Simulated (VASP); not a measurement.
# LuF3 (P-3m1) in VASP: further runs, part 2 of 2

VASP 6.6.1. Earlier steps stand in the parts before.

### 4 Single point, PBEsol

This run uses another cell than the first one, of 13.97 Å³/atom, 1.053 times its volume.

INCAR reads:

```
SYSTEM = LuF3
PREC = Accurate
ENCUT = 520
EDIFF = 1E-7
ISMEAR = 0
SIGMA = 0.01
LREAL = .FALSE.
LASPH = .TRUE.
NELM = 100
ALGO = Normal
ISIF = 2
LWAVE = .FALSE.
LCHARG = .FALSE.
GGA = PS
NBANDS = 31
```

KPOINTS reads:

```
regular mesh
0
G
  5 5 4
  0 0 0
```

POSCAR reads:

```
LuF3
1.0
    3.8825565456      0.0000000000      0.0000000000
   -1.9412731854      3.3623847879      0.0000000000
    0.0000000000      0.0000000000      4.2806928588
Lu F
1 3
Direct
    0.0000000000      0.0000000000      0.5000000000
    0.3333333333      0.6666666667      0.6099900000
    0.6666666667      0.3333333333      0.3900100000
    0.0000000000      0.0000000000      0.0000000000
```

Potentials or basis: VASP PAW PBE potentials, release 64 (Lu, F).

Command:

```console
cat potpaw_PBE.64/Lu/POTCAR potpaw_PBE.64/F/POTCAR > POTCAR
mpirun -np 1 vasp_std > vasp.out
```

OUTCAR:

```text
SYSTEM = LuF3
   PREC = Accurate
   ENCUT = 520
   EDIFF = 1E-7
   ISMEAR = 0
   LREAL = .FALSE.
   LASPH = .TRUE.
   NELM = 100
   ISIF = 2
   GGA = PS

 ion  position               nearest neighbor table
   1  0.000  0.000  0.500-   4 2.14   4 2.14   2 2.29   3 2.29   3 2.29   2 2.29   3 2.29   2 2.29

   2  0.333  0.667  0.610-   1 2.29   1 2.29   1 2.29
   3  0.667  0.333  0.390-   1 2.29   1 2.29   1 2.29
   4  0.000  0.000  0.000-   1 2.14   1 2.14

  LATTYP: Found a hexagonal cell.
 ALAT       =     3.8825565456
 C/A-ratio  =     1.1025448847

  Lattice vectors:

 A1 = (   3.8825565456,   0.0000000000,   0.0000000000)
 A2 = (  -1.9412731854,   3.3623847879,   0.0000000000)
 A3 = (   0.0000000000,   0.0000000000,   4.2806928588)

Analysis of symmetry for initial positions (statically):
=====================================================================
 Subroutine PRICEL returns:
 Original cell was already a primitive cell.

 Routine SETGRP: Setting up the symmetry group for a
 hexagonal supercell.

 Subroutine GETGRP returns: Found 12 space group operations
 (whereof 12 operations were pure point group operations)
 out of a pool of 24 trial point group operations.

The static configuration has the point symmetry D_3d.

Analysis of symmetry for dynamics (positions and initial velocities):
=====================================================================
 Subroutine PRICEL returns:
 Original cell was already a primitive cell.

 Routine SETGRP: Setting up the symmetry group for a
 hexagonal supercell.

 Subroutine GETGRP returns: Found 12 space group operations
 (whereof 12 operations were pure point group operations)
 out of a pool of 24 trial point group operations.

The dynamic configuration has the point symmetry D_3d.

 Subroutine INISYM returns: Found 12 space group operations
 (whereof 12 operations are pure point group operations),
 and found     1 'primitive' translations

----------------------------------------------------------------------------------------

                                     Primitive cell

  volume of cell :      55.8829

  direct lattice vectors                    reciprocal lattice vectors
     3.882556546  0.000000000  0.000000000     0.257562250  0.148703590  0.000000000
    -1.941273185  3.362384788  0.000000000     0.000000000  0.297407960  0.000000000
     0.000000000  0.000000000  4.280692859     0.000000000  0.000000000  0.233607043

  length of vectors
     3.882556546  3.882547236  4.280692859     0.297407247  0.297407960  0.233607043

  position of ions in fractional coordinates (direct lattice)
     0.000000000  0.000000000  0.500000000
     0.333333333  0.666666667  0.609990000
     0.666666667  0.333333333  0.390010000
     0.000000000  0.000000000  0.000000000

  ion indices of the primitive-cell ions
   primitive index   ion index
                 1           1
                 2           2
                 3           3
                 4           4

----------------------------------------------------------------------------------------

 KPOINTS: regular mesh

Automatic generation of k-mesh.
 Grid dimensions read from file:
 generate k-points for:    5    5    4

 Generating k-lattice:

  Cartesian coordinates                     Fractional coordinates (reciprocal lattice)
     0.051512450  0.029740718  0.000000000     0.200000000  0.000000000  0.000000000
     0.000000000  0.059481592  0.000000000     0.000000000  0.200000000  0.000000000
     0.000000000  0.000000000  0.058401761     0.000000000  0.000000000  0.250000000

  Length of vectors
     0.059481449  0.059481592  0.058401761

  Shift w.r.t. Gamma in fractional coordinates (k-lattice)
     0.000000000  0.000000000  0.000000000

 Subroutine IBZKPT returns following result:
 ===========================================

 Found     17 irreducible k-points:

 Following reciprocal coordinates:
            Coordinates               Weight
  0.000000  0.000000  0.000000      1.000000
  0.200000  0.000000  0.000000      6.000000
  0.400000  0.000000  0.000000      6.000000
  0.200000  0.200000  0.000000      6.000000
  0.400000  0.200000  0.000000      6.000000
  0.000000  0.000000  0.250000      2.000000
[... 9 lines left out ...]
  0.200000  0.200000  0.500000      6.000000
  0.400000  0.200000  0.500000      6.000000
   k-points           NKPTS =     17   k-points in BZ     NKDIM =     17   number of bands    NBANDS=     31
   number of dos      NEDOS =    301   number of ions     NIONS =      4
   total plane-waves  NPLWV =  28800
   dimension x,y,z NGX =    30 NGY =   30 NGZ =   32
   dimension x,y,z NGXF=    60 NGYF=   60 NGZF=   64
   ions per type =               1   3
   NGX,Y,Z   is equivalent  to a cutoff of  12.85, 12.85, 12.43 a.u.
   NGXF,Y,Z  is equivalent  to a cutoff of  25.69, 25.69, 24.86 a.u.
 SYSTEM =  LuF3
   PREC   = accura    normal or accurate (medium, high low for compatibility)
   ISTART =      0    job   : 0-new  1-cont  2-samecut
   ICHARG =      2    charge: 1-file 2-atom 10-const
   ISPIN  =      1    spin polarized calculation?
   LNONCOLLINEAR =      F non collinear calculations
   LSORBIT =      F    spin-orbit coupling
   LASPH  =      T    aspherical Exc in radial PAW
   ENCUT  =  520.0 eV  38.22 Ry    6.18 a.u.   7.22  7.22  7.96*2*pi/ulx,y,z
   NELM   =    100;   NELMIN=  2; NELMDL= -5     # of ELM steps
   EDIFF  = 0.1E-06   stopping-criterion for ELM
   LREAL  =      F    real-space projection
   EDIFFG = 0.1E-05   stopping-criterion for IOM
   NSW    =      0    number of steps for IOM
   IBRION =     -1    ionic relax: 0-MD 1-quasi-New 2-CG
   NFREE  =      0    steps in history (QN), initial steepest desc. (CG)
   ISIF   =      2    stress and relaxation
   ISYM   =      2    0-nonsym 1-usesym 2-fastsym
   POTIM  = 0.5000    time-step for ionic-motion
   TEBEG  =    0.0;   TEEND  =   0.0 temperature during run
   PSTRESS=    0.0 pullay stress
   NELECT =      46.0000    total number of electrons
   NUPDOWN=      -1.0000    fix difference up-down
   EMIN   =  10.00;   EMAX   =-10.00  energy-range for DOS
   EFERMI =   0.00;   METHOD = LEGACY
   ISMEAR =     0;   SIGMA  =   0.01  broadening in eV -4-tet -1-fermi 0-gaus
   EFERMI_NEDOS =   21; number of points for ismear=-14 and -15
   IALGO  =     38    algorithm
   IMIX   =      4    mixing-type and parameters
     AMIX     =   0.40;   BMIX     =  1.00
     AMIX_MAG =   1.60;   BMIX_MAG =  1.00
  volume/ion in A,a.u.               =      13.97        94.28
  Fermi-wavevector in a.u.,A,eV,Ry     =   1.534267  2.899345 32.027788  2.353976
  Thomas-Fermi vector in A             =   2.641219
   LORBIT       =      0    0 simple, 1 ext, 2 COOP (PROOUT), +10 PAW based schemes
   GGA     = PS    functional components
   LHFCALC =     F    Hartree Fock is set to
   AEXX    =    0.0000 exact exchange contribution
   IVDW    =     0    specifies the selected vdW correction
   LEPSILON=     F    determine dielectric tensor
   LRPA    =     F    only Hartree local field effects (RPA)
 non-spin polarized calculation
 Gauss-broadening in eV      SIGMA  =   0.01
  energy-cutoff  :      520.00
  volume of cell :       55.88
 maximum number of plane-waves:      1520
 NGX is ok and might be reduce to    30
   NGX = 15   NGY = 15   NGZ = 15

 number of electron      45.9999936 magnetization

 Free energy of the ion-electron system (eV)
  ---------------------------------------------------
  ext. energy  EPLUGINS =         0.00000000
  ---------------------------------------------------
  free energy    TOTEN  =       -26.78047559 eV

  energy without entropy =      -26.78047559  energy(sigma->0) =      -26.78047559

 E-fermi :  -1.8450     XC(G=0): -10.1071

 val. band max:       -1.9304158338   @ k =   0.4000   0.2000   0.0000
 cond. band min:       4.6224889304   @ k =   0.0000   0.0000   0.0000
 fundamental gap:      6.5529047642
 Fermi energy:        -1.8449645489

 k-point     1 :       0.0000    0.0000    0.0000
  band No.  band energies     occupation
      1     -54.4208      2.00000
      2     -25.2942      2.00000
      3     -25.1363      2.00000
      4     -25.1362      2.00000
      5     -23.1102      2.00000
      6     -22.1568      2.00000
[... 567 lines left out ...]
     30      12.1680      0.00000
     31      12.4069      0.00000

------------------------ aborting loop because EDIFF is reached ----------------------------------------

  FORCE on cell =-STRESS in cart. coord.  units (eV):
  Direction    XX          YY          ZZ          XY          YZ          ZX
  --------------------------------------------------------------------------------------
  -------------------------------------------------------------------------------------
  Total       -0.5186724     -0.5186700     -0.4088435     -0.0000008      0.0000000      0.0000000
  in kB      -14.8704610    -14.8703919    -11.7216406     -0.0000225      0.0000000      0.0000000
  external PRESSURE =     -13.8208312 kB  Pullay stress =       0.0000000 kB

 VOLUME and BASIS-vectors are now :
 -----------------------------------------------------------------------------
  energy-cutoff  :      520.00
  volume of cell :       55.88
      direct lattice vectors                 reciprocal lattice vectors
     3.882556546  0.000000000  0.000000000     0.257562250  0.148703590  0.000000000
    -1.941273185  3.362384788  0.000000000     0.000000000  0.297407960  0.000000000
     0.000000000  0.000000000  4.280692859     0.000000000  0.000000000  0.233607043

 POSITION                                       TOTAL-FORCE (eV/Angst)
 -----------------------------------------------------------------------------------
      0.00000      0.00000      2.14035         0.000000      0.000000      0.000000
      0.00000      2.24159      2.61118        -0.000000     -0.000000     -0.066240
      1.94128      1.12079      1.66951         0.000000      0.000000      0.066240
      0.00000      0.00000      0.00000         0.000000      0.000000      0.000000
 -----------------------------------------------------------------------------------
    total drift:                                0.000000     -0.000000      0.000000

  FREE ENERGIE OF THE ION-ELECTRON SYSTEM (eV)
  ---------------------------------------------------
  free  energy   TOTEN  =       -26.7804755925 eV

  energy  without entropy=      -26.7804755925  energy(sigma->0) =      -26.78047559
```

stdout:

```text
POSCAR found type information on POSCAR LuF
 POSCAR found :  2 types and       4 ions
 scaLAPACK will be used
 -----------------------------------------------------------------------------
|                                                                             |
|                                                                             |
|     You enforced a specific xc type in the INCAR file but a different       |
|     I HOPE YOU KNOW WHAT YOU ARE DOING!                                     |
|                                                                             |
 -----------------------------------------------------------------------------

 LDA part: xc-table for (Slater+PW92), standard interpolation
 POSCAR, INCAR and KPOINTS ok, starting setup
 FFT: planning ... GRIDC
 FFT: planning ... GRID_SOFT
 FFT: planning ... GRID
 WAVECAR not read
 entering main loop
```

It used 64 s of CPU time on 1 thread of AMD EPYC 7R13 Processor (Zen 3), on a shared host.

What came out:

```yaml
Free_energy: -26.7805 eV
Pressure: -1.4 GPa
Largest_force: 0.066 eV/Å
Band_gap_on_the_k_mesh: 6.55 eV, indirect (least direct gap 6.68 eV)
```

Forces in eV/Å, atoms in the order of the input:
```
Lu   0.000  0.000  0.000
F    0.000  0.000 -0.066
F    0.000  0.000  0.066
F    0.000  0.000  0.000
```

Stress tensor (GPa, compression positive):
```
-1.49  0.00  0.00
 0.00 -1.49  0.00
 0.00  0.00 -1.17
```

Levels at points of the mesh, in eV from the valence-band top:
```tsv
k point	band 21	band 22	band 23	band 24	band 25	band 26
(0.00, 0.00, 0.00)	-0.29	-0.29	-0.13	6.55	7.78	7.78
(0.00, 0.00, 0.50)	-0.68	-0.53	-0.53	8.69	8.69	8.81
```

Caveat: the PAW data sets were made with another functional, which shifts forces and pressure a little; spin-orbit coupling is left out, which moves the levels of the heavy elements. A k mesh can miss the band edges.

### 5 Single point, PBEsol

This run uses another cell than the first one, of 14.32 Å³/atom, 1.080 times its volume.

INCAR reads:

```
SYSTEM = LuF3
PREC = Accurate
ENCUT = 520
EDIFF = 1E-6
ISMEAR = 0
SIGMA = 0.01
LREAL = .False.
LASPH = .True.
NELM = 60
ALGO = Normal
ISIF = 2
LWAVE = .False.
LCHARG = .False.
GGA = PS
NBANDS = 31
```

KPOINTS reads:

```
Automatic mesh
0
Gamma
  5 5 4
  0 0 0
```

POSCAR reads:

```
LuF3
1.0
    3.9150480691      0.0000000000      0.0000000000
   -1.9575189046      3.3905232073      0.0000000000
    0.0000000000      0.0000000000      4.3165162219
Lu F
1 3
Direct
    0.0000000000      0.0000000000      0.5000000000
    0.3333333333      0.6666666667      0.6099900000
    0.6666666667      0.3333333333      0.3900100000
    0.0000000000      0.0000000000      0.0000000000
```

Command:

```console
cat potpaw_PBE.64/Lu/POTCAR potpaw_PBE.64/F/POTCAR > POTCAR
mpirun -np 1 vasp_std > vasp.out
```

It used 57 s of CPU time on 1 thread of AMD EPYC 7R13 Processor (Zen 3), with other jobs on the host.

It converged, with:

```yaml
Free_energy: -26.7601 eV
Pressure: -4.0 GPa
Largest_force: 0.156 eV/Å
Band_gap_on_the_k_mesh: 6.55 eV, indirect (least direct gap 6.69 eV)
```

Forces in eV/Å, atoms in the order of the input:
```
Lu   0.000  0.000  0.000
F    0.000  0.000 -0.156
F    0.000  0.000  0.156
F    0.000  0.000  0.000
```

Stress tensor (GPa, compression positive):
```
-4.00  0.00  0.00
 0.00 -4.00  0.00
 0.00  0.00 -4.11
```

Levels at points of the mesh, in eV from the valence-band top:
```tsv
k point	band 20	band 21	band 22	band 23	band 24	band 25	band 26	band 27
(0.00, 0.00, 0.00)	-0.72	-0.26	-0.26	-0.14	6.55	7.80	7.80	10.32
(0.00, 0.00, 0.50)	-0.82	-0.70	-0.53	-0.53	8.66	8.66	8.69	9.56
```

Caveat: the PAW data sets were made with another functional, which shifts forces and pressure a little; spin-orbit coupling is left out, which moves the levels of the heavy elements. A k mesh can miss the band edges.

### 6 The runs side by side

| cell | gap on the mesh (eV) | pressure (GPa) | largest force (eV/Å) |
| --- | --- | --- | --- |
| a = 3.816, b = 3.816, c = 4.207 Å, angles 90.0, 90.0, 120.0°, 4 atoms | 6.53 | 5.4 | 0.14 |
| a = 3.850, b = 3.850, c = 4.244 Å, angles 90.0, 90.0, 120.0°, 4 atoms | 6.55 | 1.7 | 0.03 |
| a = 3.883, b = 3.883, c = 4.281 Å, angles 90.0, 90.0, 120.0°, 4 atoms | 6.55 | -1.4 | 0.07 |
| a = 3.915, b = 3.915, c = 4.317 Å, angles 90.0, 90.0, 120.0°, 4 atoms | 6.55 | -4.0 | 0.16 |

Alike in all rows: task single point; level PBEsol; potentials or basis VASP PAW PBE potentials, release 64 (Lu, F); no spin polarisation; k mesh 5 × 5 × 4; cutoff (eV) 520; smearing gaussian 0.01 eV.

Caveats: the PAW data sets were made with another functional, which shifts forces and pressure a little; spin-orbit coupling is left out, which moves the levels of the heavy elements.

Absolute energies hang on the potentials; compare differences alone.
